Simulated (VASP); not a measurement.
# Zr2Ni (I4/mcm) in VASP: reference runs

Reference runs on Zr2Ni: the cell as given and a disturbed copy.

Everything below comes from runs of VASP 6.6.1. Logs are shortened: lines on timing, memory, paths and dates and some standing lists are left out, and cuts for length are marked.

**1. Starting point**

It takes space group I4/mcm (No. 140, tetragonal). The conventional cell has a = 6.487 Å, b = 6.487 Å, c = 5.266 Å, α = 90.00°, β = 90.00°, γ = 90.00°. Zr (site symmetry m2m) has 4 Ni at 2.76 Å and 3 Zr at 3.01 to 3.07 Å as nearest neighbours. Ni (site symmetry 422) is surrounded by 2 Ni at 2.63 Å and 8 Zr at 2.76 Å.

**2. Single point, PBE, collinear spin, ferromagnetic start**

File INCAR:

```
  ALGO = Normal
  EDIFF = 1E-7
  ENCUT = 520
  GGA = PE
  ISIF = 2
  ISMEAR = -1
  ISPIN = 2
  LASPH = True
  LCHARG = False
  LMAXMIX = 4
  LORBIT = 11
  LREAL = False
  LWAVE = False
  MAGMOM = 0 0 0 0 1 1
  NBANDS = 47
  NELM = 150
  PREC = Accurate
  SIGMA = 0.05
```

File KPOINTS:

```
k-points
0
Gamma
  7 7 7
```

File POSCAR:

```
Zr2Ni
1.0
   -3.2437500000      3.2437500000      2.6328000000
    3.2437500000     -3.2437500000      2.6328000000
    3.2437500000      3.2437500000     -2.6328000000
Zr Ni
4 2
Direct
    0.3359000000      0.1641000000      0.5000000000
    0.8359000000      0.3359000000      0.1718000000
    0.6641000000      0.8359000000      0.5000000000
    0.1641000000      0.6641000000      0.8282000000
    0.2500000000      0.2500000000      0.0000000000
    0.7500000000      0.7500000000      0.0000000000
```

Potentials or basis: VASP PAW PBE potentials, release 64 (Zr_sv, Ni).

On the command line:

```sh
cat potpaw_PBE.64/Zr_sv/POTCAR potpaw_PBE.64/Ni/POTCAR > POTCAR
mpirun -np 1 vasp_std > vasp.out
```

OUTCAR:

```text
EDIFF = 1E-7
   ENCUT = 520
   GGA = PE
   ISIF = 2
   ISMEAR = -1
   ISPIN = 2
   LASPH = True
   LORBIT = 11
   LREAL = False
   NELM = 150
   PREC = Accurate

 ion  position               nearest neighbor table
   1  0.336  0.164  0.500-   6 2.76   5 2.76   5 2.76   6 2.76   3 3.01   3 3.07   3 3.07   4 3.39
                             2 3.39   4 3.39   2 3.39   4 3.43   2 3.43   2 3.43   4 3.43
   2  0.836  0.336  0.172-   5 2.76   6 2.76   6 2.76   5 2.76   4 3.01   4 3.07   4 3.07   1 3.39
                             3 3.39   3 3.39   1 3.39   1 3.43   3 3.43   1 3.43   3 3.43
   3  0.664  0.836  0.500-   5 2.76   6 2.76   6 2.76   5 2.76   1 3.01   1 3.07   1 3.07   4 3.39
                             2 3.39   4 3.39   2 3.39   4 3.43   2 3.43   4 3.43   2 3.43
   4  0.164  0.664  0.828-   5 2.76   6 2.76   6 2.76   5 2.76   2 3.01   2 3.07   2 3.07   1 3.39
                             3 3.39   3 3.39   1 3.39   1 3.43   3 3.43   1 3.43   3 3.43
   5  0.250  0.250  0.000-   6 2.63   6 2.63   2 2.76   4 2.76   3 2.76   1 2.76   1 2.76   4 2.76
                             3 2.76   2 2.76
   6  0.750  0.750  0.000-   5 2.63   5 2.63   2 2.76   4 2.76   2 2.76   1 2.76   3 2.76   1 2.76
                             4 2.76   3 2.76

  LATTYP: Found a body centered tetragonal cell.
 ALAT       =     6.4875000000
 C/A-ratio  =     0.8116531792

  Lattice vectors:

 A1 = (  -3.2437500000,   3.2437500000,   2.6328000000)
 A2 = (   3.2437500000,  -3.2437500000,   2.6328000000)
 A3 = (   3.2437500000,   3.2437500000,  -2.6328000000)

Analysis of symmetry for initial positions (statically):
=====================================================================
 Subroutine PRICEL returns:
 Original cell was already a primitive cell.

 Routine SETGRP: Setting up the symmetry group for a
 body centered tetragonal supercell.

 Subroutine GETGRP returns: Found 16 space group operations
 (whereof  8 operations were pure point group operations)
 out of a pool of 16 trial point group operations.

The static configuration has the point symmetry C_4h.
 The point group associated with its full space group is D_4h.

Analysis of symmetry for dynamics (positions and initial velocities):
=====================================================================
 Subroutine PRICEL returns:
 Original cell was already a primitive cell.

 Routine SETGRP: Setting up the symmetry group for a
 body centered tetragonal supercell.

 Subroutine GETGRP returns: Found 16 space group operations
 (whereof  8 operations were pure point group operations)
 out of a pool of 16 trial point group operations.

The dynamic configuration has the point symmetry C_4h.
 The point group associated with its full space group is D_4h.

Analysis of structural, dynamic, and magnetic symmetry:
=====================================================================
 Subroutine PRICEL returns:
 Original cell was already a primitive cell.

 Routine SETGRP: Setting up the symmetry group for a
 body centered tetragonal supercell.

 Subroutine GETGRP returns: Found 16 space group operations
 (whereof  8 operations were pure point group operations)
 out of a pool of 16 trial point group operations.

The overall configuration has the point symmetry C_4h.
 The point group associated with its full space group is D_4h.

 Subroutine INISYM returns: Found 16 space group operations
 (whereof  8 operations are pure point group operations),
 and found     1 'primitive' translations

----------------------------------------------------------------------------------------

                                     Primitive cell

  volume of cell :     110.8084

  direct lattice vectors                    reciprocal lattice vectors
    -3.243750000  3.243750000  2.632800000     0.000000000  0.154142582  0.189911881
     3.243750000 -3.243750000  2.632800000     0.154142582  0.000000000  0.189911881
     3.243750000  3.243750000 -2.632800000     0.154142582  0.154142582  0.000000000

  length of vectors
     5.289183677  5.289183677  5.289183677     0.244594477  0.244594477  0.217990530

  position of ions in fractional coordinates (direct lattice)
     0.335900000  0.164100000  0.500000000
     0.835900000  0.335900000  0.171800000
     0.664100000  0.835900000  0.500000000
[... 67 lines left out ...]
   number of dos      NEDOS =    301   number of ions     NIONS =      6
   total plane-waves  NPLWV =  64000
   dimension x,y,z NGX =    40 NGY =   40 NGZ =   40
   dimension x,y,z NGXF=    80 NGYF=   80 NGZF=   80
   ions per type =               4   2
   NGX,Y,Z   is equivalent  to a cutoff of  12.57, 12.57, 12.57 a.u.
   NGXF,Y,Z  is equivalent  to a cutoff of  25.15, 25.15, 25.15 a.u.
 SYSTEM =  unknown system
   PREC   = accura    normal or accurate (medium, high low for compatibility)
   ISTART =      0    job   : 0-new  1-cont  2-samecut
   ICHARG =      2    charge: 1-file 2-atom 10-const
   ISPIN  =      2    spin polarized calculation?
   LNONCOLLINEAR =      F non collinear calculations
   LSORBIT =      F    spin-orbit coupling
   LASPH  =      T    aspherical Exc in radial PAW
   ENCUT  =  520.0 eV  38.22 Ry    6.18 a.u.   9.83  9.83  9.83*2*pi/ulx,y,z
   NELM   =    150;   NELMIN=  2; NELMDL= -5     # of ELM steps
   EDIFF  = 0.1E-06   stopping-criterion for ELM
   LREAL  =      F    real-space projection
   EDIFFG = 0.1E-05   stopping-criterion for IOM
   NSW    =      0    number of steps for IOM
   IBRION =     -1    ionic relax: 0-MD 1-quasi-New 2-CG
   NFREE  =      0    steps in history (QN), initial steepest desc. (CG)
   ISIF   =      2    stress and relaxation
   ISYM   =      2    0-nonsym 1-usesym 2-fastsym
   POTIM  = 0.5000    time-step for ionic-motion
   TEBEG  =    0.0;   TEEND  =   0.0 temperature during run
   PSTRESS=    0.0 pullay stress
   NELECT =      68.0000    total number of electrons
   NUPDOWN=      -1.0000    fix difference up-down
   EMIN   =  10.00;   EMAX   =-10.00  energy-range for DOS
   EFERMI =   0.00;   METHOD = LEGACY
   ISMEAR =    -1;   SIGMA  =   0.05  broadening in eV -4-tet -1-fermi 0-gaus
   EFERMI_NEDOS =   21; number of points for ismear=-14 and -15
   IALGO  =     38    algorithm
   IMIX   =      4    mixing-type and parameters
     AMIX     =   0.40;   BMIX     =  1.00
     AMIX_MAG =   1.60;   BMIX_MAG =  1.00
  volume/ion in A,a.u.               =      18.47       124.63
  Fermi-wavevector in a.u.,A,eV,Ry     =   1.391192  2.628971 26.332905  1.935414
  Thomas-Fermi vector in A             =   2.515054
   LORBIT       =     11    0 simple, 1 ext, 2 COOP (PROOUT), +10 PAW based schemes
   GGA     = PE    functional components
   LHFCALC =     F    Hartree Fock is set to
   AEXX    =    0.0000 exact exchange contribution
   IVDW    =     0    specifies the selected vdW correction
   LEPSILON=     F    determine dielectric tensor
   LRPA    =     F    only Hartree local field effects (RPA)
 spin polarized calculation
  energy-cutoff  :      520.00
  volume of cell :      110.81
 maximum number of plane-waves:      3002
   NGX = 19   NGY = 19   NGZ = 19

 number of electron      68.0000021 magnetization       0.0001309

 number of electron      68.0000021 magnetization      -0.0000137

 Free energy of the ion-electron system (eV)
  ---------------------------------------------------
  ext. energy  EPLUGINS =         0.00000000
  ---------------------------------------------------
  free energy    TOTEN  =       -47.05316695 eV

  energy without entropy =      -46.99607008  energy(sigma->0) =      -47.02461852

 E-fermi :   9.2959     XC(G=0): -11.6795

 val. band max:        9.2947658985   @ k =   0.2857   0.1429   0.1429
 cond. band min:       9.3033550049   @ k =   0.4286   0.2857   0.1429
 fundamental gap:      0.0085891063
 Fermi energy:         9.2959066048

 spin component 1

 k-point     1 :       0.0000    0.0000    0.0000
  band No.  band energies     occupation
      1     -39.2365      1.00000
      2     -39.1468      1.00000
      3     -39.0660      1.00000
      4     -39.0660      1.00000
      5     -17.5371      1.00000
      6     -17.4359      1.00000
[... 1165 lines left out ...]
     45      13.6165      0.00000
     46      13.6193      0.00000

 [... further k-points ...]

 spin component 2

 k-point     1 :       0.0000    0.0000    0.0000
  band No.  band energies     occupation
      1     -39.2365      1.00000
      2     -39.1468      1.00000
      3     -39.0660      1.00000
      4     -39.0660      1.00000
      5     -17.5371      1.00000
      6     -17.4359      1.00000
[... 1165 lines left out ...]
     45      13.6165      0.00000
     46      13.6193      0.00000

 [... further k-points ...]

 [bands above 46 left out]

------------------------ aborting loop because EDIFF is reached ----------------------------------------

  FORCE on cell =-STRESS in cart. coord.  units (eV):
  Direction    XX          YY          ZZ          XY          YZ          ZX
  --------------------------------------------------------------------------------------
  -------------------------------------------------------------------------------------
  Total        0.1493688      0.1493688     -0.1150402      0.0000000      0.0000000      0.0000000
  in kB        2.1597225      2.1597225     -1.6633658      0.0000000      0.0000000      0.0000000
  external PRESSURE =       0.8853598 kB  Pullay stress =       0.0000000 kB

 VOLUME and BASIS-vectors are now :
 -----------------------------------------------------------------------------
  energy-cutoff  :      520.00
  volume of cell :      110.81
      direct lattice vectors                 reciprocal lattice vectors
    -3.243750000  3.243750000  2.632800000     0.000000000  0.154142582  0.189911881
     3.243750000 -3.243750000  2.632800000     0.154142582  0.000000000  0.189911881
     3.243750000  3.243750000 -2.632800000     0.154142582  0.154142582  0.000000000

 POSITION                                       TOTAL-FORCE (eV/Angst)
 -----------------------------------------------------------------------------------
      1.06460      2.17915      0.00000        -0.037233      0.037233     -0.000000
     -1.06460      2.17915      2.63280         0.037233      0.037233     -0.000000
      2.17915      1.06460      2.63280         0.037233     -0.037233     -0.000000
      4.30835      1.06460     -0.00000        -0.037233     -0.037233      0.000000
      0.00000      0.00000      1.31640        -0.000000      0.000000     -0.000000
      0.00000      0.00000      3.94920        -0.000000      0.000000     -0.000000
 -----------------------------------------------------------------------------------
    total drift:                               -0.000000     -0.000000      0.000000

  FREE ENERGIE OF THE ION-ELECTRON SYSTEM (eV)
  ---------------------------------------------------
  free  energy   TOTEN  =       -47.0531669519 eV

  energy  without entropy=      -46.9960700806  energy(sigma->0) =      -47.02461852

 total charge

# of ion       s       p       d       tot
------------------------------------------
    1        2.224   5.966   1.638   9.829
    2        2.224   5.966   1.638   9.829
    3        2.224   5.966   1.638   9.829
    4        2.224   5.966   1.638   9.829
    5        0.582   0.449   8.322   9.353
    6        0.582   0.449   8.322   9.353
--------------------------------------------------
tot         10.061  24.763  23.197  58.021

 magnetization (x)

# of ion       s       p       d       tot
------------------------------------------
    1        0.000   0.000   0.000   0.000
    2        0.000   0.000   0.000   0.000
    3        0.000   0.000   0.000   0.000
    4        0.000   0.000   0.000   0.000
    5       -0.000  -0.000  -0.000  -0.000
    6       -0.000  -0.000  -0.000  -0.000
--------------------------------------------------
tot          0.000   0.000  -0.000  -0.000
```

Run time: 4.6 min. Hardware: 1 thread of Intel Xeon 6975P-C (Granite Rapids), shared host; peak memory 0.47 GiB.

What came out:

```yaml
Free_energy: -47.0532 eV
Pressure: 0.1 GPa
Largest_force: 0.053 eV/Å
Band_gap_on_the_k_mesh: none (metal or under the smearing width)
Net_moment: 0.00 μB per cell
Valence_electrons_inside_the_program's_atomic_spheres: Zr 9.83; Ni 9.35
```

Forces on the atoms (eV/Å):
```
Zr  -0.037  0.037  0.000
Zr   0.037  0.037  0.000
Zr   0.037 -0.037  0.000
Zr  -0.037 -0.037  0.000
Ni   0.000  0.000  0.000
Ni   0.000  0.000  0.000
```

Stress tensor (GPa, compression positive):
```
 0.22  0.00  0.00
 0.00  0.22  0.00
 0.00  0.00 -0.17
```

Levels at points of the mesh, in eV from the Fermi level:
Spin up:
| k point | band 30 | band 31 | band 32 | band 33 | band 34 | band 35 | band 36 | band 37 | band 38 | band 39 |
| --- | --- | --- | --- | --- | --- | --- | --- | --- | --- | --- |
| (0.00, 0.00, 0.00) | -0.86 | -0.83 | -0.14 | -0.14 | 0.01 | 0.07 | 0.33 | 0.33 | 0.60 | 1.69 |
Spin down:
```
           k point  band 30  band 31  band 32  band 33  band 34  band 35  band 36  band 37  band 38  band 39
(0.00, 0.00, 0.00)    -0.86    -0.83    -0.14    -0.14     0.01     0.07     0.33     0.33     0.60     1.69
```

**3. Single point, PBE, collinear spin, ferromagnetic start (atoms moved at random, drawn with an rms of 0.05 Å)**

File INCAR:

```
ALGO = Normal
EDIFF = 1E-7
ENCUT = 520
GGA = PE
ISIF = 2
ISMEAR = -1
ISPIN = 2
LASPH = T
LCHARG = F
LMAXMIX = 4
LORBIT = 11
LREAL = F
LWAVE = F
MAGMOM = 0 0 0 0 1 1
NBANDS = 47
NELM = 100
PREC = Accurate
SIGMA = 0.05
```

KPOINTS is that of step 2.

File POSCAR:

```
Zr2Ni
1.0
   -3.2437500000      3.2437500000      2.6328000000
    3.2437500000     -3.2437500000      2.6328000000
    3.2437500000      3.2437500000     -2.6328000000
Zr Ni
4 2
Direct
    0.3384420000      0.1635800000      0.5059880000
    0.8358520000      0.3391340000      0.1785980000
    0.6662240000      0.8383520000      0.4991930000
    0.1591100000      0.6642750000      0.8215550000
    0.2444420000      0.2468430000     -0.0056450000
    0.7462110000      0.7556280000     -0.0000010000
```

Potentials or basis: VASP PAW PBE potentials, release 64 (Zr_sv, Ni).

On the command line:

```sh
cat potpaw_PBE.64/Zr_sv/POTCAR potpaw_PBE.64/Ni/POTCAR > POTCAR
mpirun -np 1 vasp_std > vasp.out
```

OUTCAR:

```text
EDIFF = 1E-7
   ENCUT = 520
   GGA = PE
   ISIF = 2
   ISMEAR = -1
   ISPIN = 2
   LASPH = T
   LORBIT = 11
   LREAL = F
   NELM = 100
   PREC = Accurate

 ion  position               nearest neighbor table
   1  0.338  0.164  0.506-   5 2.72   6 2.76   6 2.79   5 2.81   3 3.00   3 3.06   3 3.10   4 3.33
                             4 3.36   2 3.37   2 3.37   2 3.42   4 3.44   2 3.45   4 3.47
   2  0.836  0.339  0.179-   6 2.74   5 2.77   5 2.78   6 2.80   4 2.95   4 3.09   4 3.11   3 3.36
                             1 3.37   1 3.37   3 3.40   3 3.40   1 3.42   1 3.45   3 3.47
   3  0.666  0.838  0.499-   5 2.73   6 2.74   6 2.76   5 2.79   1 3.00   1 3.06   1 3.10   2 3.36
                             4 3.38   4 3.39   2 3.40   4 3.40   2 3.40   4 3.46   2 3.47
   4  0.159  0.664  0.822-   5 2.74   6 2.75   5 2.78   6 2.78   2 2.95   2 3.09   2 3.11   1 3.33
                             1 3.36   3 3.38   3 3.39   3 3.40   1 3.44   3 3.46   1 3.47
   5  0.244  0.247  0.994-   6 2.62   6 2.65   1 2.72   3 2.73   4 2.74   2 2.77   4 2.78   2 2.78
                             3 2.79   1 2.81
[... 2606 lines left out ...]
      3.27429      3.21320      1.32124        -0.110178      0.124108     -0.025515
 -----------------------------------------------------------------------------------
    total drift:                                0.000168      0.000092      0.000127

  FREE ENERGIE OF THE ION-ELECTRON SYSTEM (eV)
  ---------------------------------------------------
  free  energy   TOTEN  =       -47.0349323257 eV

  energy  without entropy=      -46.9749671504  energy(sigma->0) =      -47.00494974

 total charge

# of ion       s       p       d       tot
------------------------------------------
    1        2.224   5.966   1.639   9.829
    2        2.224   5.966   1.640   9.829
    3        2.225   5.966   1.642   9.834
    4        2.224   5.966   1.642   9.833
    5        0.580   0.444   8.322   9.346
    6        0.580   0.444   8.321   9.345
--------------------------------------------------
tot         10.057  24.753  23.206  58.016

 magnetization (x)

# of ion       s       p       d       tot
------------------------------------------
    1        0.000   0.000   0.000   0.000
    2        0.000   0.000   0.000   0.000
    3        0.000   0.000   0.000   0.000
    4        0.000   0.000   0.000   0.000
    5       -0.000  -0.000   0.000   0.000
    6       -0.000  -0.000   0.000   0.000
--------------------------------------------------
tot          0.000   0.000   0.000   0.000
```

It took 42 min on 1 thread of Intel Xeon Platinum 8488C (Sapphire Rapids), shared host; peak memory 1.2 GiB.

Results:

```
Free energy                                           : -47.0349 eV
Pressure                                              : -0.1 GPa
Largest force                                         : 0.269 eV/Å
Band gap on the k mesh                                : none (metal or under the smearing width)
Net moment                                            : 0.00 μB per cell
Valence electrons inside the program's atomic spheres : Zr 9.83; Ni 9.35
```

Forces on the atoms (eV/Å):
```
Zr  -0.065 -0.233  0.118
Zr  -0.156 -0.148  0.100
Zr  -0.004 -0.077 -0.151
Zr   0.136  0.218 -0.081
Ni   0.199  0.115  0.039
Ni  -0.110  0.124 -0.026
```
